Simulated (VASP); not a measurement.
# CaGa2 (P6/mmm) in VASP: single point with PBEsol

Aim: the single point of CaGa2 with PBEsol.

Program: VASP 6.6.1. These are calculated values, not measurements. Logs are shortened: lines on timing, memory, paths and dates and some standing lists are left out, and cuts for length are marked.

## Step 1: The cell of the first run

Symmetry: P6/mmm, No. 191, hexagonal system. The conventional cell has a = 4.239 Å, b = 4.239 Å, c = 4.416 Å, α = 90.00°, β = 90.00°, γ = 120.00°. Within 4.3 Å of Ca (site symmetry 6/mmm) lie 12 Ga at 3.30 Å and 6 Ca at 4.24 Å. Ga (site symmetry -6m2) has 3 Ga at 2.45 Å within 3.2 Å.

## Step 2: Single point, PBEsol

Contents of INCAR:

```
SYSTEM = CaGa2
ALGO = Normal ; EDIFF = 1E-7
ENCUT = 520 ; GGA = PS
ISIF = 2 ; ISMEAR = -1
LASPH = .TRUE. ; LCHARG = .TRUE.
LELF = .TRUE. ; LREAL = .FALSE.
LVHAR = .TRUE. ; LWAVE = .FALSE.
NBANDS = 25 ; NELM = 100
PREC = Accurate ; SIGMA = 0.1
```

Contents of KPOINTS:

```
k-points
0
G
  5 5 4
  0 0 0
```

Contents of POSCAR:

```
CaGa2
1.0
    4.2388580000      0.0000000000      0.0000000000
   -2.1194290000      3.6709587110      0.0000000000
    0.0000000000      0.0000000000      4.4164090000
Ca Ga
1 2
Direct
    0.0000000000      0.0000000000      0.0000000000
    0.3333330000      0.6666670000      0.5000000000
    0.6666670000      0.3333330000      0.5000000000
```

Potentials or basis: VASP PAW PBE potentials, release 64 (Ca_sv, Ga_d).

Started as:

```sh
cat potpaw_PBE.64/Ca_sv/POTCAR potpaw_PBE.64/Ga_d/POTCAR > POTCAR
mpirun -np 1 vasp_std > vasp.out
```

OUTCAR:

```text
SYSTEM = CaGa2
   EDIFF = 1E-7
   ENCUT = 520
   GGA = PS
   ISIF = 2
   ISMEAR = -1
   LASPH = .TRUE.
   LREAL = .FALSE.
   NELM = 100
   PREC = Accurate

 ion  position               nearest neighbor table
   1  0.000  0.000  0.000-
   2  0.333  0.667  0.500-   3 2.45   3 2.45   3 2.45
   3  0.667  0.333  0.500-   2 2.45   2 2.45   2 2.45

  LATTYP: Found a hexagonal cell.
 ALAT       =     4.2388580000
 C/A-ratio  =     1.0418865175

  Lattice vectors:

 A1 = (   4.2388580000,   0.0000000000,   0.0000000000)
 A2 = (  -2.1194290000,   3.6709587110,   0.0000000000)
 A3 = (   0.0000000000,   0.0000000000,   4.4164090000)

Analysis of symmetry for initial positions (statically):
=====================================================================
 Subroutine PRICEL returns:
 Original cell was already a primitive cell.

 Routine SETGRP: Setting up the symmetry group for a
 hexagonal supercell.

 Subroutine GETGRP returns: Found 24 space group operations
 (whereof 24 operations were pure point group operations)
 out of a pool of 24 trial point group operations.

The static configuration has the point symmetry D_6h.

Analysis of symmetry for dynamics (positions and initial velocities):
=====================================================================
 Subroutine PRICEL returns:
 Original cell was already a primitive cell.

 Routine SETGRP: Setting up the symmetry group for a
 hexagonal supercell.

 Subroutine GETGRP returns: Found 24 space group operations
 (whereof 24 operations were pure point group operations)
 out of a pool of 24 trial point group operations.

The dynamic configuration has the point symmetry D_6h.

 Subroutine INISYM returns: Found 24 space group operations
 (whereof 24 operations are pure point group operations),
 and found     1 'primitive' translations

----------------------------------------------------------------------------------------

                                     Primitive cell

  volume of cell :      68.7223

  direct lattice vectors                    reciprocal lattice vectors
     4.238858000  0.000000000  0.000000000     0.235912597  0.136204202  0.000000000
    -2.119429000  3.670958711  0.000000000     0.000000000  0.272408403  0.000000000
     0.000000000  0.000000000  4.416409000     0.000000000  0.000000000  0.226428304

  length of vectors
     4.238858000  4.238858000  4.416409000     0.272408403  0.272408403  0.226428304

  position of ions in fractional coordinates (direct lattice)
     0.000000000  0.000000000  0.000000000
     0.333333000  0.666667000  0.500000000
     0.666667000  0.333333000  0.500000000

  ion indices of the primitive-cell ions
   primitive index   ion index
                 1           1
                 2           2
                 3           3

----------------------------------------------------------------------------------------

 KPOINTS: k-points

Automatic generation of k-mesh.
 Grid dimensions read from file:
 generate k-points for:    5    5    4

 Generating k-lattice:

  Cartesian coordinates                     Fractional coordinates (reciprocal lattice)
     0.047182519  0.027240840  0.000000000     0.200000000  0.000000000  0.000000000
     0.000000000  0.054481681  0.000000000     0.000000000  0.200000000  0.000000000
     0.000000000  0.000000000  0.056607076     0.000000000  0.000000000  0.250000000

  Length of vectors
     0.054481681  0.054481681  0.056607076

  Shift w.r.t. Gamma in fractional coordinates (k-lattice)
     0.000000000  0.000000000  0.000000000

 Subroutine IBZKPT returns following result:
 ===========================================

 Found     15 irreducible k-points:

 Following reciprocal coordinates:
            Coordinates               Weight
  0.000000  0.000000  0.000000      1.000000
  0.200000  0.000000  0.000000      6.000000
  0.400000  0.000000  0.000000      6.000000
  0.200000  0.200000  0.000000      6.000000
  0.400000  0.200000  0.000000      6.000000
  0.000000  0.000000  0.250000      2.000000
  0.200000  0.000000  0.250000     12.000000
  0.400000  0.000000  0.250000     12.000000
  0.200000  0.200000  0.250000     12.000000
  0.400000  0.200000  0.250000     12.000000
  0.000000  0.000000  0.500000      1.000000
  0.200000  0.000000  0.500000      6.000000
  0.400000  0.000000  0.500000      6.000000
  0.200000  0.200000  0.500000      6.000000
  0.400000  0.200000  0.500000      6.000000
   k-points           NKPTS =     15   k-points in BZ     NKDIM =     15   number of bands    NBANDS=     25
   number of dos      NEDOS =    301   number of ions     NIONS =      3
   total plane-waves  NPLWV =  36864
   dimension x,y,z NGX =    32 NGY =   32 NGZ =   36
   dimension x,y,z NGXF=    64 NGYF=   64 NGZF=   72
   ions per type =               1   2
   NGX,Y,Z   is equivalent  to a cutoff of  12.55, 12.55, 13.55 a.u.
   NGXF,Y,Z  is equivalent  to a cutoff of  25.10, 25.10, 27.10 a.u.
 SYSTEM =  CaGa2
   PREC   = accura    normal or accurate (medium, high low for compatibility)
   ISTART =      0    job   : 0-new  1-cont  2-samecut
   ICHARG =      2    charge: 1-file 2-atom 10-const
   ISPIN  =      1    spin polarized calculation?
   LNONCOLLINEAR =      F non collinear calculations
   LSORBIT =      F    spin-orbit coupling
   LASPH  =      T    aspherical Exc in radial PAW
   ENCUT  =  520.0 eV  38.22 Ry    6.18 a.u.   7.88  7.88  8.21*2*pi/ulx,y,z
   NELM   =    100;   NELMIN=  2; NELMDL= -5     # of ELM steps
   EDIFF  = 0.1E-06   stopping-criterion for ELM
   LREAL  =      F    real-space projection
   EDIFFG = 0.1E-05   stopping-criterion for IOM
   NSW    =      0    number of steps for IOM
   IBRION =     -1    ionic relax: 0-MD 1-quasi-New 2-CG
   NFREE  =      0    steps in history (QN), initial steepest desc. (CG)
   ISIF   =      2    stress and relaxation
   ISYM   =      2    0-nonsym 1-usesym 2-fastsym
   POTIM  = 0.5000    time-step for ionic-motion
   TEBEG  =    0.0;   TEEND  =   0.0 temperature during run
   PSTRESS=    0.0 pullay stress
   NELECT =      36.0000    total number of electrons
   NUPDOWN=      -1.0000    fix difference up-down
   EMIN   =  10.00;   EMAX   =-10.00  energy-range for DOS
   EFERMI =   0.00;   METHOD = LEGACY
   ISMEAR =    -1;   SIGMA  =   0.10  broadening in eV -4-tet -1-fermi 0-gaus
   EFERMI_NEDOS =   21; number of points for ismear=-14 and -15
   IALGO  =     38    algorithm
   IMIX   =      4    mixing-type and parameters
     AMIX     =   0.40;   BMIX     =  1.00
     AMIX_MAG =   1.60;   BMIX_MAG =  1.00
  volume/ion in A,a.u.               =      22.91       154.59
  Fermi-wavevector in a.u.,A,eV,Ry     =   1.319704  2.493878 23.696151  1.741618
  Thomas-Fermi vector in A             =   2.449583
   LORBIT       =      0    0 simple, 1 ext, 2 COOP (PROOUT), +10 PAW based schemes
   GGA     = PS    functional components
   LHFCALC =     F    Hartree Fock is set to
   AEXX    =    0.0000 exact exchange contribution
   IVDW    =     0    specifies the selected vdW correction
   LEPSILON=     F    determine dielectric tensor
   LRPA    =     F    only Hartree local field effects (RPA)
 non-spin polarized calculation
  energy-cutoff  :      520.00
  volume of cell :       68.72
 maximum number of plane-waves:      1866
 NGX is ok and might be reduce to    32
   NGX = 15   NGY = 15   NGZ = 17

 number of electron      35.9999999 magnetization

 Free energy of the ion-electron system (eV)
  ---------------------------------------------------
  ext. energy  EPLUGINS =         0.00000000
  ---------------------------------------------------
  free energy    TOTEN  =       -10.31255228 eV

  energy without entropy =      -10.26654938  energy(sigma->0) =      -10.28955083

 E-fermi :   4.0061     XC(G=0): -10.0030

 val. band max:        3.8619028293   @ k =   0.4000   0.0000   0.0000
 cond. band min:       4.0344605849   @ k =   0.0000   0.0000   0.0000
 fundamental gap:      0.1725577556
 Fermi energy:         4.0060679377

 k-point     1 :       0.0000    0.0000    0.0000
  band No.  band energies     occupation
      1     -36.9491      2.00000
      2     -18.0524      2.00000
      3     -18.0177      2.00000
      4     -18.0177      2.00000
      5     -10.7560      2.00000
      6     -10.6391      2.00000
[... 17 lines left out ...]
     24       7.9672      0.00000
     25       8.5821      0.00000

 k-point     2 :       0.2000    0.0000    0.0000
  band No.  band energies     occupation
      1     -36.9479      2.00000
      2     -18.0500      2.00000
      3     -18.0374      2.00000
      4     -18.0222      2.00000
      5     -10.7659      2.00000
      6     -10.7213      2.00000
[... 17 lines left out ...]
     24       7.8771      0.00000
     25       8.6925      0.00000

 k-point     3 :       0.4000    0.0000    0.0000
  band No.  band energies     occupation
      1     -36.9461      2.00000
      2     -18.0688      2.00000
      3     -18.0461      2.00000
      4     -18.0294      2.00000
      5     -10.8300      2.00000
      6     -10.7971      2.00000
[... 17 lines left out ...]
     24       8.1358      0.00000
     25       9.2536      0.00000

 k-point     4 :       0.2000    0.2000    0.0000
  band No.  band energies     occupation
      1     -36.9464      2.00000
      2     -18.0577      2.00000
      3     -18.0468      2.00000
      4     -18.0332      2.00000
      5     -10.8463      2.00000
      6     -10.7360      2.00000
[... 17 lines left out ...]
     24       8.7454      0.00000
     25       8.9941      0.00000

 k-point     5 :       0.4000    0.2000    0.0000
  band No.  band energies     occupation
      1     -36.9455      2.00000
      2     -18.0672      2.00000
      3     -18.0448      2.00000
      4     -18.0429      2.00000
      5     -10.8939      2.00000
      6     -10.7484      2.00000
[... 17 lines left out ...]
     24       9.0734      0.00000
     25       9.3755      0.00000

 k-point     6 :       0.0000    0.0000    0.2500
  band No.  band energies     occupation
      1     -36.9486      2.00000
      2     -18.0693      2.00000
      3     -18.0165      2.00000
      4     -18.0165      2.00000
      5     -10.7521      2.00000
      6     -10.6389      2.00000
[... 17 lines left out ...]
     24       7.7554      0.00000
     25       9.9563      0.00000

 k-point     7 :       0.2000    0.0000    0.2500
  band No.  band energies     occupation
      1     -36.9474      2.00000
      2     -18.0657      2.00000
      3     -18.0355      2.00000
      4     -18.0211      2.00000
      5     -10.7644      2.00000
      6     -10.7215      2.00000
[... 17 lines left out ...]
     24       8.4063      0.00000
     25       9.1651      0.00000

 k-point     8 :       0.4000    0.0000    0.2500
  band No.  band energies     occupation
      1     -36.9456      2.00000
      2     -18.0661      2.00000
      3     -18.0597      2.00000
      4     -18.0284      2.00000
      5     -10.8289      2.00000
      6     -10.7972      2.00000
[... 17 lines left out ...]
     24       8.6056      0.00000
     25       9.4729      0.00000

 k-point     9 :       0.2000    0.2000    0.2500
  band No.  band energies     occupation
      1     -36.9459      2.00000
      2     -18.0612      2.00000
      3     -18.0550      2.00000
      4     -18.0320      2.00000
      5     -10.8455      2.00000
      6     -10.7360      2.00000
[... 17 lines left out ...]
     24       8.6641      0.00000
     25       9.8716      0.00000

 k-point    10 :       0.4000    0.2000    0.2500
  band No.  band energies     occupation
      1     -36.9450      2.00000
      2     -18.0647      2.00000
      3     -18.0581      2.00000
      4     -18.0414      2.00000
      5     -10.8923      2.00000
      6     -10.7480      2.00000
[... 17 lines left out ...]
     24       8.9200      0.00000
     25       9.1891      0.00000

 k-point    11 :       0.0000    0.0000    0.5000
  band No.  band energies     occupation
      1     -36.9480      2.00000
      2     -18.0860      2.00000
      3     -18.0153      2.00000
      4     -18.0153      2.00000
      5     -10.7483      2.00000
      6     -10.6387      2.00000
[... 17 lines left out ...]
     24       7.6832      0.00000
     25       9.0303      0.00000

 k-point    12 :       0.2000    0.0000    0.5000
  band No.  band energies     occupation
      1     -36.9469      2.00000
      2     -18.0812      2.00000
      3     -18.0337      2.00000
      4     -18.0200      2.00000
      5     -10.7630      2.00000
      6     -10.7216      2.00000
[... 17 lines left out ...]
     24       9.2779      0.00000
     25      10.0047      0.00000

 k-point    13 :       0.4000    0.0000    0.5000
  band No.  band energies     occupation
      1     -36.9451      2.00000
      2     -18.0735      2.00000
      3     -18.0632      2.00000
      4     -18.0274      2.00000
      5     -10.8279      2.00000
      6     -10.7974      2.00000
[... 17 lines left out ...]
     24       8.8594      0.00000
     25       9.1239      0.00000

 k-point    14 :       0.2000    0.2000    0.5000
  band No.  band energies     occupation
      1     -36.9454      2.00000
      2     -18.0750      2.00000
      3     -18.0529      2.00000
      4     -18.0307      2.00000
      5     -10.8447      2.00000
      6     -10.7359      2.00000
[... 17 lines left out ...]
     24       8.9554      0.00000
     25       9.1088      0.00000

 k-point    15 :       0.4000    0.2000    0.5000
  band No.  band energies     occupation
      1     -36.9445      2.00000
      2     -18.0712      2.00000
      3     -18.0621      2.00000
      4     -18.0400      2.00000
      5     -10.8906      2.00000
      6     -10.7477      2.00000
[... 17 lines left out ...]
     24       8.5926      0.00000
     25       9.2518      0.00000

------------------------ aborting loop because EDIFF is reached ----------------------------------------

  FORCE on cell =-STRESS in cart. coord.  units (eV):
  Direction    XX          YY          ZZ          XY          YZ          ZX
  --------------------------------------------------------------------------------------
  -------------------------------------------------------------------------------------
  Total       -0.3328169     -0.3328169     -0.7889292      0.0000000     -0.0000000      0.0000000
  in kB       -7.7592246     -7.7592246    -18.3929308      0.0000000     -0.0000000      0.0000000
  external PRESSURE =     -11.3037933 kB  Pullay stress =       0.0000000 kB

 VOLUME and BASIS-vectors are now :
 -----------------------------------------------------------------------------
  energy-cutoff  :      520.00
  volume of cell :       68.72
      direct lattice vectors                 reciprocal lattice vectors
     4.238858000  0.000000000  0.000000000     0.235912597  0.136204202  0.000000000
    -2.119429000  3.670958711  0.000000000     0.000000000  0.272408403  0.000000000
     0.000000000  0.000000000  4.416409000     0.000000000  0.000000000  0.226428304

 POSITION                                       TOTAL-FORCE (eV/Angst)
 -----------------------------------------------------------------------------------
      0.00000      0.00000      0.00000        -0.000000      0.000000      0.000000
     -0.00000      2.44731      2.20820         0.000000      0.000000      0.000000
      2.11943      1.22365      2.20820        -0.000000      0.000000      0.000000
 -----------------------------------------------------------------------------------
    total drift:                                0.000000     -0.000000      0.000000

  FREE ENERGIE OF THE ION-ELECTRON SYSTEM (eV)
  ---------------------------------------------------
  free  energy   TOTEN  =       -10.3125522793 eV

  energy  without entropy=      -10.2665493813  energy(sigma->0) =      -10.28955083
```

Run time: 29 s. Hardware: 1 thread of AMD EPYC 7R13 (Zen 3), shared host; peak memory 0.16 GiB.

Results:

- Free energy: -10.3126 eV
- Pressure: -1.1 GPa
- Band gap on the k mesh: zero (band 18 reaches 4.97 eV, above the bottom of band 19 at 3.24 eV)

Caveat: the PAW data sets were made with another functional, which shifts forces and pressure a little.
